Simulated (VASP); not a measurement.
# SrSnP (P4/nmm) in VASP: further runs

The runs below take SrSnP through single point, with PBEsol.

All numbers are computed with VASP 6.6.1; they aren't measurements. Logs are shortened: lines on timing, memory, paths and dates and some standing lists are left out, and cuts for length are marked.

## 1. The cell of the first run

It takes space group P4/nmm (No. 129, tetragonal). The conventional cell has a = 4.381 Å, b = 4.381 Å, c = 8.982 Å, α = 90.00°, β = 90.00°, γ = 90.00°. Sr (site symmetry 4mm) has 5 P at 3.07 to 3.10 Å and 5 Sn at 3.46 to 3.99 Å within 4.0 Å. Within 3.3 Å of Sn (site symmetry 4mm) lie 1 P at 2.46 Å and 4 Sn at 3.24 Å. P (site symmetry 4mm) has 1 Sn at 2.46 Å and 5 Sr at 3.07 to 3.10 Å within 3.2 Å.

## 2. Single point, PBEsol

INCAR reads:

```
PREC     = Accurate       # precision mode
ENCUT    = 520            # plane-wave cutoff, eV
EDIFF    = 1E-6           # SCF threshold, eV
ISMEAR   = 1              # smearing method
SIGMA    = 0.1            # smearing width, eV
LREAL    = F              # projectors in reciprocal space
LASPH    = T              # aspherical terms in the spheres
NELM     = 60             # most SCF steps
ALGO     = Normal         # electronic algorithm
ISIF     = 2              # what is computed and relaxed
LWAVE    = F              # write WAVECAR
LCHARG   = F              # write CHGCAR
GGA      = PS             # functional
NBANDS   = 38             # bands
```

KPOINTS reads:

```
Automatic mesh
0
Gamma
  2 2 1
```

POSCAR reads:

```
SrSnP
1.0
    4.3811879600      0.0000000000      0.0000000000
    0.0000000000      4.3811879600      0.0000000000
    0.0000000000      0.0000000000      8.9822438000
Sr Sn P
2 2 2
Direct
    0.0000000000      0.5000000000      0.6674646100
    0.5000000000      0.0000000000      0.3325353900
    0.5000000000      0.0000000000      0.9473692400
    0.0000000000      0.5000000000      0.0526307600
    0.0000000000      0.5000000000      0.3260566400
    0.5000000000      0.0000000000      0.6739433600
```

Potentials or basis: VASP PAW PBE potentials, release 64 (Sr_sv, Sn_d, P).

The run is started by

```console
> cat potpaw_PBE.64/Sr_sv/POTCAR potpaw_PBE.64/Sn_d/POTCAR potpaw_PBE.64/P/POTCAR > POTCAR
> mpirun -np 1 vasp_std > vasp.out
```

OUTCAR:

```text
PREC = Accurate
   ENCUT = 520
   EDIFF = 1E-6
   ISMEAR = 1
   LREAL = F
   LASPH = T
   NELM = 60
   ISIF = 2
   GGA = PS

 ion  position               nearest neighbor table
   1  0.000  0.500  0.667-   5 3.07   6 3.10   6 3.10   6 3.10   6 3.10   4 3.46   3 3.99   3 3.99
                             3 3.99   3 3.99   2 4.32   2 4.32   2 4.32   2 4.32
   2  0.500  0.000  0.333-   6 3.07   5 3.10   5 3.10   5 3.10   5 3.10   3 3.46   4 3.99   4 3.99
                             4 3.99   4 3.99   1 4.32   1 4.32   1 4.32   1 4.32
   3  0.500  0.000  0.947-   6 2.46   4 3.24   4 3.24   4 3.24   4 3.24   2 3.46   1 3.99   1 3.99
                             1 3.99   1 3.99
   4  0.000  0.500  0.053-   5 2.46   3 3.24   3 3.24   3 3.24   3 3.24   1 3.46   2 3.99   2 3.99
                             2 3.99   2 3.99
   5  0.000  0.500  0.326-   4 2.46   1 3.07   2 3.10   2 3.10   2 3.10   2 3.10
   6  0.500  0.000  0.674-   3 2.46   2 3.07   1 3.10   1 3.10   1 3.10   1 3.10

  LATTYP: Found a simple tetragonal cell.
 ALAT       =     4.3811879600
 C/A-ratio  =     2.0501845349

  Lattice vectors:

 A1 = (   4.3811879600,   0.0000000000,   0.0000000000)
 A2 = (   0.0000000000,   4.3811879600,   0.0000000000)
 A3 = (   0.0000000000,   0.0000000000,   8.9822438000)

Analysis of symmetry for initial positions (statically):
=====================================================================
 Subroutine PRICEL returns:
 Original cell was already a primitive cell.

 Routine SETGRP: Setting up the symmetry group for a
 simple tetragonal supercell.

 Subroutine GETGRP returns: Found 16 space group operations
 (whereof  8 operations were pure point group operations)
 out of a pool of 16 trial point group operations.

The static configuration has the point symmetry D_2d.
 The point group associated with its full space group is D_4h.

Analysis of symmetry for dynamics (positions and initial velocities):
=====================================================================
 Subroutine PRICEL returns:
 Original cell was already a primitive cell.

 Routine SETGRP: Setting up the symmetry group for a
 simple tetragonal supercell.

 Subroutine GETGRP returns: Found 16 space group operations
 (whereof  8 operations were pure point group operations)
 out of a pool of 16 trial point group operations.

The dynamic configuration has the point symmetry D_2d.
 The point group associated with its full space group is D_4h.

 Subroutine INISYM returns: Found 16 space group operations
 (whereof  8 operations are pure point group operations),
 and found     1 'primitive' translations

----------------------------------------------------------------------------------------

                                     Primitive cell

  volume of cell :     172.4124

  direct lattice vectors                    reciprocal lattice vectors
     4.381187960  0.000000000  0.000000000     0.228248596  0.000000000  0.000000000
     0.000000000  4.381187960  0.000000000     0.000000000  0.228248596  0.000000000
     0.000000000  0.000000000  8.982243800     0.000000000  0.000000000  0.111330757

  length of vectors
     4.381187960  4.381187960  8.982243800     0.228248596  0.228248596  0.111330757

  position of ions in fractional coordinates (direct lattice)
     0.000000000  0.500000000  0.667464610
     0.500000000  0.000000000  0.332535390
     0.500000000  0.000000000  0.947369240
     0.000000000  0.500000000  0.052630760
     0.000000000  0.500000000  0.326056640
     0.500000000  0.000000000  0.673943360

  ion indices of the primitive-cell ions
   primitive index   ion index
                 1           1
                 2           2
                 3           3
                 4           4
                 5           5
                 6           6

----------------------------------------------------------------------------------------

 KPOINTS: Automatic mesh

Automatic generation of k-mesh.
 Grid dimensions read from file:
 generate k-points for:    2    2    1

 Generating k-lattice:

  Cartesian coordinates                     Fractional coordinates (reciprocal lattice)
     0.114124298  0.000000000  0.000000000     0.500000000  0.000000000  0.000000000
     0.000000000  0.114124298  0.000000000     0.000000000  0.500000000  0.000000000
     0.000000000  0.000000000  0.111330757     0.000000000  0.000000000  1.000000000

  Length of vectors
     0.114124298  0.114124298  0.111330757

  Shift w.r.t. Gamma in fractional coordinates (k-lattice)
     0.000000000  0.000000000  0.000000000

 Subroutine IBZKPT returns following result:
 ===========================================

 Found      3 irreducible k-points:

 Following reciprocal coordinates:
            Coordinates               Weight
  0.000000  0.000000  0.000000      1.000000
  0.500000  0.000000  0.000000      2.000000
  0.500000  0.500000  0.000000      1.000000
   k-points           NKPTS =      3   k-points in BZ     NKDIM =      3   number of bands    NBANDS=     38
   number of dos      NEDOS =    301   number of ions     NIONS =      6
   total plane-waves  NPLWV =  90720
   dimension x,y,z NGX =    36 NGY =   36 NGZ =   70
   dimension x,y,z NGXF=    72 NGYF=   72 NGZF=  140
   ions per type =               2   2   2
   NGX,Y,Z   is equivalent  to a cutoff of  13.66, 13.66, 12.96 a.u.
   NGXF,Y,Z  is equivalent  to a cutoff of  27.32, 27.32, 25.91 a.u.
 SYSTEM =  unknown system
   PREC   = accura    normal or accurate (medium, high low for compatibility)
   ISTART =      0    job   : 0-new  1-cont  2-samecut
   ICHARG =      2    charge: 1-file 2-atom 10-const
   ISPIN  =      1    spin polarized calculation?
   LNONCOLLINEAR =      F non collinear calculations
   LSORBIT =      F    spin-orbit coupling
   LASPH  =      T    aspherical Exc in radial PAW
   ENCUT  =  520.0 eV  38.22 Ry    6.18 a.u.   8.15  8.15 16.70*2*pi/ulx,y,z
   NELM   =     60;   NELMIN=  2; NELMDL= -5     # of ELM steps
   EDIFF  = 0.1E-05   stopping-criterion for ELM
   LREAL  =      F    real-space projection
   EDIFFG = 0.1E-04   stopping-criterion for IOM
   NSW    =      0    number of steps for IOM
   IBRION =     -1    ionic relax: 0-MD 1-quasi-New 2-CG
   NFREE  =      0    steps in history (QN), initial steepest desc. (CG)
   ISIF   =      2    stress and relaxation
   ISYM   =      2    0-nonsym 1-usesym 2-fastsym
   POTIM  = 0.5000    time-step for ionic-motion
   TEBEG  =    0.0;   TEEND  =   0.0 temperature during run
   PSTRESS=    0.0 pullay stress
   NELECT =      58.0000    total number of electrons
   NUPDOWN=      -1.0000    fix difference up-down
   EMIN   =  10.00;   EMAX   =-10.00  energy-range for DOS
   EFERMI =   0.00;   METHOD = LEGACY
   ISMEAR =     1;   SIGMA  =   0.10  broadening in eV -4-tet -1-fermi 0-gaus
   EFERMI_NEDOS =   21; number of points for ismear=-14 and -15
   IALGO  =     38    algorithm
   IMIX   =      4    mixing-type and parameters
     AMIX     =   0.40;   BMIX     =  1.00
     AMIX_MAG =   1.60;   BMIX_MAG =  1.00
  volume/ion in A,a.u.               =      28.74       193.92
  Fermi-wavevector in a.u.,A,eV,Ry     =   1.138574  2.151593 17.637925  1.296351
  Thomas-Fermi vector in A             =   2.275278
   LORBIT       =      0    0 simple, 1 ext, 2 COOP (PROOUT), +10 PAW based schemes
   GGA     = PS    functional components
   LHFCALC =     F    Hartree Fock is set to
   AEXX    =    0.0000 exact exchange contribution
   IVDW    =     0    specifies the selected vdW correction
   LEPSILON=     F    determine dielectric tensor
   LRPA    =     F    only Hartree local field effects (RPA)
 non-spin polarized calculation
 Methfessel and Paxton  Order N= 1 SIGMA  =   0.10
  energy-cutoff  :      520.00
  volume of cell :      172.41
 maximum number of plane-waves:      4688
 NGX is ok and might be reduce to    36
   NGX = 17   NGY = 17   NGZ = 33

 number of electron      57.9999999 magnetization

 Free energy of the ion-electron system (eV)
  ---------------------------------------------------
  ext. energy  EPLUGINS =         0.00000000
  ---------------------------------------------------
  free energy    TOTEN  =       -28.10957609 eV

  energy without entropy =      -28.11247504  energy(sigma->0) =      -28.11054241

 E-fermi :   4.6397     XC(G=0):  -9.3581

 val. band max:        4.5555398689   @ k =   0.0000   0.0000   0.0000
 cond. band min:       5.6097261763   @ k =   0.0000   0.0000   0.0000
 fundamental gap:      1.0541863074
 Fermi energy:         4.6397280904

 k-point     1 :       0.0000    0.0000    0.0000
  band No.  band energies     occupation
      1     -30.3567      2.00000
      2     -30.3470      2.00000
      3     -17.3149      2.00000
      4     -17.2558      2.00000
      5     -17.1465      2.00000
      6     -17.1292      2.00000
[... 30 lines left out ...]
     37       8.6312      0.00000
     38       8.6388      0.00000

 k-point     2 :       0.5000    0.0000    0.0000
  band No.  band energies     occupation
      1     -30.3478      2.00000
      2     -30.3478      2.00000
      3     -17.2247      2.00000
      4     -17.2247      2.00000
      5     -17.1906      2.00000
      6     -17.1906      2.00000
[... 30 lines left out ...]
     37       9.5039      0.00000
     38       9.5518      0.00000

 k-point     3 :       0.5000    0.5000    0.0000
  band No.  band energies     occupation
      1     -30.3439      2.00000
      2     -30.3439      2.00000
      3     -17.2212      2.00000
      4     -17.2212      2.00000
      5     -17.1771      2.00000
      6     -17.1771      2.00000
[... 30 lines left out ...]
     37       9.2253      0.00000
     38       9.2253      0.00000

------------------------ aborting loop because EDIFF is reached ----------------------------------------

  FORCE on cell =-STRESS in cart. coord.  units (eV):
  Direction    XX          YY          ZZ          XY          YZ          ZX
  --------------------------------------------------------------------------------------
  -------------------------------------------------------------------------------------
  Total        1.0290626      1.0290626     -6.8760299      0.0000000      0.0000000      0.0000000
  in kB        9.5627708      9.5627708    -63.8968910      0.0000000      0.0000000      0.0000000
  external PRESSURE =     -14.9237831 kB  Pullay stress =       0.0000000 kB

 VOLUME and BASIS-vectors are now :
 -----------------------------------------------------------------------------
  energy-cutoff  :      520.00
  volume of cell :      172.41
      direct lattice vectors                 reciprocal lattice vectors
     4.381187960  0.000000000  0.000000000     0.228248596  0.000000000  0.000000000
     0.000000000  4.381187960  0.000000000     0.000000000  0.228248596  0.000000000
     0.000000000  0.000000000  8.982243800     0.000000000  0.000000000  0.111330757

 POSITION                                       TOTAL-FORCE (eV/Angst)
 -----------------------------------------------------------------------------------
      0.00000      2.19059      5.99533        -0.000000     -0.000000     -0.009192
      2.19059      0.00000      2.98691         0.000000     -0.000000      0.009192
      2.19059      0.00000      8.50950        -0.000000     -0.000000     -0.094876
      0.00000      2.19059      0.47274        -0.000000     -0.000000      0.094876
      0.00000      2.19059      2.92872         0.000000     -0.000000      0.318255
      2.19059      0.00000      6.05352         0.000000      0.000000     -0.318255
 -----------------------------------------------------------------------------------
    total drift:                                0.000000      0.000000     -0.000000

  FREE ENERGIE OF THE ION-ELECTRON SYSTEM (eV)
  ---------------------------------------------------
  free  energy   TOTEN  =       -28.1095760890 eV

  energy  without entropy=      -28.1124750417  energy(sigma->0) =      -28.11054241
```

It took 80 s on 1 thread of AMD EPYC, shared host; peak memory 0.25 GiB.

What came out:

- Free energy: -28.1096 eV
- Pressure: -1.5 GPa
- Largest force: 0.318 eV/Å
- Band gap on the k mesh: zero (bands 29 and 30 overlap by 2.51 eV)

Forces on the atoms (eV/Å):
```
Sr   0.000  0.000 -0.009
Sr   0.000  0.000  0.009
Sn   0.000  0.000 -0.095
Sn   0.000  0.000  0.095
P    0.000  0.000  0.318
P    0.000  0.000 -0.318
```

Caveat: the k points lie up to 0.72 Å⁻¹ apart, too coarse for converged energies and pressures of a metal; the PAW data sets were made with another functional, which shifts forces and pressure a little; spin-orbit coupling is left out, which moves the levels of the heavy elements.

(Continued in part 2 of 2.)
